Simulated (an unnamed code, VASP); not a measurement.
# Sr3SnO in two plane-wave programs, part 2 of 2

One calculation is typed for both programs; each brings its own data sets and cutoff. How far apart do they land?  The cell comes out of the VASP series on this material, whose earlier steps may have relaxed, scaled or displaced it; both programs get it as it stands.

VASP 6.6.1 and the unnamed code.

So far: The structure; VASP: relaxation of cell and atoms, LDA.

## (3) the unnamed code: relaxation of cell and atoms, LDA

Level of this step: the unnamed code beside VASP: Kohn-Sham DFT, plane waves, LDA (unnamed code).

The unnamed code runs on its default PAW (the set named soft_2) files.

The same cell, functional (in two slightly different forms), mesh and smearing now go to the unnamed code, which takes its cutoff from its data sets.

Contents of input.yaml:

```yaml
crystal:
  lattice:
    - [5.0334964805, 0.0, 0.0]
    - [0.0, 5.0334964805, 0.0]
    - [0.0, 0.0, 5.0334964805]
  atoms:
    - { symbol: Sn, position: [0.0, 0.0, 0.0] }
    - { symbol: Sr, position: [0.5, 0.5, 0.0] }
    - { symbol: Sr, position: [0.0, 0.5, 0.5] }
    - { symbol: Sr, position: [0.5, 0.0, 0.5] }
    - { symbol: O, position: [0.5, 0.5, 0.5] }
hamiltonian:
  xc: lda
  pseudopotentials: { kind: paw }
kpoints:
  mp_grid: { grid: [6, 6, 6] }
scf:
  occupations: { method: methfessel_paxton, width: 0.15 }
relax:
  f_tol: 0.01
  max_steps: 60
  cell: { stress_tol: 0.05 }
output:
  forces: true
  stress: true
```

Command:

```console
dft run input.yaml --threads 4 --pin off --max-ram 9216MiB --backend cpu --events-out ev --progress --plain --runs-dir out
```

Numbers of over 12 decimals in the logs are rounded to 6 here.

Log:

```text
Engine: dft, aarch64-unknown-linux-gnu
Pseudopotentials: kind: paw
Pseudopotential: Sn, paw, valence charge 14, recommended cutoff 420 eV (normal), Sn.paw
Pseudopotential: Sr, paw, valence charge 10, recommended cutoff 420 eV (normal), Sr.paw
Pseudopotential: O, paw, valence charge 6, recommended cutoff 420 eV (normal), O.paw
Functional definition: SPW92
  exchange = slater_x
  correlation = pw_c
Crystal: 5 atoms, lattice volume = 127.529 Å³
Basis set: ecut = 420 eV, 2517 PW (Γ)
Bands: 30, of which v1, the nominal top of the filled ones, is band 25 counted from 1 (24 counted from 0)
Symmetry: 48 space group operations
Space group: Pm-3m (ITA 221), of the structure as read, at distance tolerance 5.0e-5 Å
k-points: 20 of 216
Non-local potential: Sn, projectors of the file, l = 0: 2, l = 1: 2, l = 2: 2, l = 3: 2
Non-local potential: Sr, projectors of the file, l = 0: 3, l = 1: 2, l = 2: 2
Non-local potential: O, projectors of the file, l = 0: 2, l = 1: 2, l = 2: 1
PAW form: soft (Blöchl's): semilocal exchange-correlation on the pseudo side does not see the compensation charge
PAW frozen core: Sn, regenerated for the run's functional, and the local potential with it (the file was generated under x = pbe(κ = 0.804, μ = 0.219515), c = pbe(β = 0.066725))
PAW frozen core: Sr, regenerated for the run's functional, and the local potential with it (the file was generated under x = pbe(κ = 0.804, μ = 0.219515), c = pbe(β = 0.066725))
PAW frozen core: O, regenerated for the run's functional, and the local potential with it (the file was generated under x = pbe(κ = 0.804, μ = 0.219515), c = pbe(β = 0.066725))
PAW one-centre angular grid: Sn, 590 points (default); XC on 64 Gauss nodes
PAW one-centre angular grid: Sr, 110 points (default); XC on 64 Gauss nodes
PAW one-centre angular grid: O, 110 points (default); XC on 64 Gauss nodes
Initial density: superposition of atomic densities (neutral atoms: chi_scale 0, normalization atom), corrected by the library's trained network
Initial wavefunctions: pseudopotential atomic-orbital guess
Functional: x = slater, c = lda
SCF iter   1: F=—  HF=-16773.463612 eV  |F-HF|=—  |Δ(HF+E_count)|=         —  Δρ=1.02e-2  dr2=1.37e-1  ethr=1.77e-3  ⟨swp⟩=9.2  Hψ=3323  notcnv=0
preconditioner: auto → Resta (q_TF=auto, 2.334 Å⁻¹)  ε∞=3.0  [insulator: Δε(μ)=0.247 eV  Ē_g=15.537 eV  σ=0.150 eV  W_gap=0.87  n_scr=26 (ndim 8)  ℏωp=21.8 eV  f_vac=0.000  D(μ)=0.20/eV (n_scr^D=0)  ε∞_Penn≈3.0]
SCF iter   2: F=—  HF=-16773.437816 eV  |F-HF|=—  |Δ(HF+E_count)|=   2.58e-2  S|Δr|=    0.00e0  Δρ=6.02e-3  dr2=2.71e-2  ethr=2.75e-4  ⟨swp⟩=2.2  Hψ=1150  notcnv=0  defer=3
SCF iter   3: F=—  HF=-16773.431620 eV  |F-HF|=—  |Δ(HF+E_count)|=   6.20e-3  S|Δr|=    0.00e0  Δρ=1.81e-3  dr2=2.31e-3  ethr=5.42e-5  ⟨swp⟩=2.0  Hψ=867  notcnv=0  defer=3
SCF iter   4: F=—  HF=-16773.430983 eV  |F-HF|=—  |Δ(HF+E_count)|=   6.37e-4  S|Δr|=    0.00e0  Δρ=2.89e-4  dr2=9.36e-5  ethr=4.63e-6  ⟨swp⟩=2.0  Hψ=1024  notcnv=0  defer=3
SCF iter   5: F=—  HF=-16773.430973 eV  |F-HF|=—  |Δ(HF+E_count)|=   9.72e-6  S|Δr|=    0.00e0  Δρ=9.98e-5  dr2=1.53e-5  ethr=1.87e-7  ⟨swp⟩=2.0  Hψ=1042  notcnv=0  defer=2
SCF iter   6: F=—  HF=-16773.430967 eV  |F-HF|=—  |Δ(HF+E_count)|=   6.74e-6  S|Δr|=    0.00e0  Δρ=3.58e-5  dr2=1.59e-6  ethr=3.07e-8  ⟨swp⟩=2.0  Hψ=1019  notcnv=0  defer=2
SCF iter   7: F=-16773.430966 eV  HF=-16773.430966 eV  |F-HF|=1.25e-9  |Δ(HF+E_count)|=   4.76e-7  S|Δr|=    0.00e0  Δρ=3.89e-6  dr2=1.63e-8  ethr=2.00e-10  ⟨swp⟩=4.2  Hψ=2850  notcnv=0
SCF 1 converged in 7 iterations: F = -16773.430966 eV  dr2 = 1.63e-8
  greatest PAW one-centre occupation: 0.991 electrons in one spin orbital (limit 2), on the Sn atom at site 0 (counted from 0), in its partial waves of l = 2
relax step   1: F+E_penalty+E_count = -16773.43096610 eV  Δ(F+E_penalty+E_count) = +0.000e0 eV  max|allowed force component| = 5.559e-29 eV/Å  Δτ_max = 0.0000 Å  P = -0.300 GPa  Ω = 127.529 Å³  (7 SCF iters, dr2 threshold 1.00e-7 eV, accepted)
[...]
relax step   2: F+E_penalty+E_count = -16773.43233108 eV  Δ(F+E_penalty+E_count) = -1.365e-3 eV  max|allowed force component| = 1.972e-29 eV/Å  Δτ_max = 0.0000 Å  P = +0.203 GPa  Ω = 126.384 Å³  energy of the carried Pulay correction = +1.001e-3 eV  (4 SCF iters, dr2 threshold 2.25e-7 eV, accepted)
[...]
relax step   3: F+E_penalty+E_count = -16773.43221368 eV  Δ(F+E_penalty+E_count) = +1.174e-4 eV  max|allowed force component| = 1.326e-29 eV/Å  Δτ_max = 0.0000 Å  P = -0.002 GPa  Ω = 126.843 Å³  energy of the carried Pulay correction = +5.985e-4 eV  (5 SCF iters, dr2 threshold 1.03e-7 eV, accepted)
[...]
relax step   4: F+E_penalty+E_count = -16773.43168522 eV  Δ(F+E_penalty+E_count) = +5.285e-4 eV  max|allowed force component| = 1.133e-29 eV/Å  Δτ_max = 0.0000 Å  P = -0.009 GPa  Ω = 126.843 Å³  stress off target by 9.08e-3 GPa  SCF on the basis re-selected at this cell (its energy is not comparable with the rows above)  (6 SCF iters)
basis re-selected at this cell: Δ(F+E_penalty+E_count) = +5.285e-4 eV, ΔP = -0.007 GPa vs the last step (what re-selecting the basis moved, of the pressure what is left beyond the Pulay correction that the steps carried, after the strain that the cell walked since its last selection, with what the two solves' SCF thresholds leave and, on support functions, any second-order correction that the steps lacked; it is no m [...]
SCF converged after 6 iterations
Stability not checked: this state was not tested for a lower state beside it, because cold or Methfessel-Paxton smearing, or corrected tetrahedra, fill the levels in a way that the test cannot read (fill_not_monotonic; see scf.lower_state_search)
Free energy (F): -16773.431685 eV
Harris-Foulkes:  -16773.431685 eV  (|F-HF|=0.00e0)
Internal energy: -16773.432109 eV  (E = F + TS)
E sigma→0 (E₀):  -16773.431791 eV
Entropy (-TS):   0.000424 eV (0.085 meV/atom)
Fermi energy:    9.715250 eV
--- Per-component energies (eV) ---
  E_band       = -332.106173
  E_kinetic    = 1105.313800
  E_local      = -3146.798378  (includes V_loc(G=0)·N_el)
  E_nonlocal   = 640.830140
  E_hartree    = 1137.463228
  E_xc         = -969.120418
  E_vxc        = -681.224245  (∫ρ·V_xc dr)
  E_paw        = -11935.014668  (= ΣΔE_a)
  E_vpaw       = -525.156406  (= ΣTr[D̂ρ^β])
  E_aug_tail   = 0.002475  (compensation charges beyond the density's cutoff)
  E_ewald      = -3607.512512
  E_core_change = 1.404226  (= ΣΔE_core)
  E_smearing   = 0.000424  (= −TS)
  E_closure    = -0.000000  (closes the sum)
  Σ components = -16773.431685   (vs F -16773.431685, Δ=0.00e0)
--- Forces (eV/Å), atoms counted from 1 ---
  atom   1  Sn    -0.00000000     0.00000000    -0.00000000
  atom   2  Sr    -0.00000000    -0.00000000     0.00000000
  atom   3  Sr    -0.00000000     0.00000000     0.00000000
  atom   4  Sr     0.00000000    -0.00000000    -0.00000000
  atom   5  O      0.00000000     0.00000000     0.00000000
  max |Σ_I F_I| component: 7.89e-30 eV/Å
--- Stress (GPa, compression-positive) ---
       -0.009078      -0.000000      -0.000000
       -0.000000      -0.009078       0.000000
       -0.000000       0.000000      -0.009078
  P = ⅓ Tr σ = -0.0091 GPa (-0.091 kbar)
--- Relaxed structure (3 steps of the walk, 3 accepted, 1 SCFs on fresh bases) ---
  F+E_penalty+E_count = -16773.43168522 eV   max|allowed force component| = 1.133e-29 eV/Å   (the final SCF, on the basis selected at the relaxed cell)
  cell:  # Å, volume = 126.8434 Å³
    - [5.024459, 0, 0]
    - [0, 5.024459, 0]
    - [0, 0.0, 5.024459]
  atoms:
    - { symbol: Sn, position: [0, 0, 0] }
    - { symbol: Sr, position: [0.500000, 0.500000, 0] }
    - { symbol: Sr, position: [0, 0.500000, 0.500000] }
    - { symbol: Sr, position: [0.500000, 0, 0.500000] }
    - { symbol: O, position: [0.500000, 0.500000, 0.500000] }
```

Elapsed: 4.1 s, on 4 threads of Arm Neoverse V2, shared host; peak memory 0.44 GiB.

## (4) Side by side

Known differences besides the PAW data sets themselves: the two LDA forms differ slightly; both relaxations stop at a tolerance, which leaves soft axes loose, and VASP keeps its plane-wave basis; the cutoff is 420 eV in the unnamed code and 520 eV in VASP; the unnamed code makes its cores anew for this functional, VASP keeps those of its LDA data sets; the unnamed code adds a Pulay correction to the stress that steers its cell, VASP none. Total energies have different zeros and are not compared.

Compared:

```
                                         quantity  unnamed   VASP  difference
                                      volume (Å³)  126.84  127.53     -0.54 %
edge a after relaxation, in the typed setting (Å)   5.024   5.034     -0.18 %
```

The walks stopped with -0.01 GPa left in the unnamed code and 0.01 GPa in VASP; each walk ends within a tolerance, so the volume difference is uncertain by about these residues over the bulk modulus, most in soft cells.

## (5) Outcome

| Quantity | Value |
| --- | --- |
| difference in volume (relaxation of cell and atoms, LDA) | -0.54 % |

What this shows: The difference in volume is -0.54 % (relaxation of cell and atoms, LDA), within the 1.2 % picked in this series as the mark of a large difference, as far as the stopping tolerances let one tell. How closely two codes agree says nothing of how well the functional describes the real material.

[Lines on the potential files, build, host, timing and source positions are cut from VASP's logs without a mark.]

[Logs are printed without paths, hosts, clocks, repeated set-up lines and the standing remarks that a program may print on its own settings, such as how far it seeks lower states.]

[Hosts, paths, dates, database ids (printed as entryN), source tags and the programs' standing remarks are cut or masked in the printed files.]
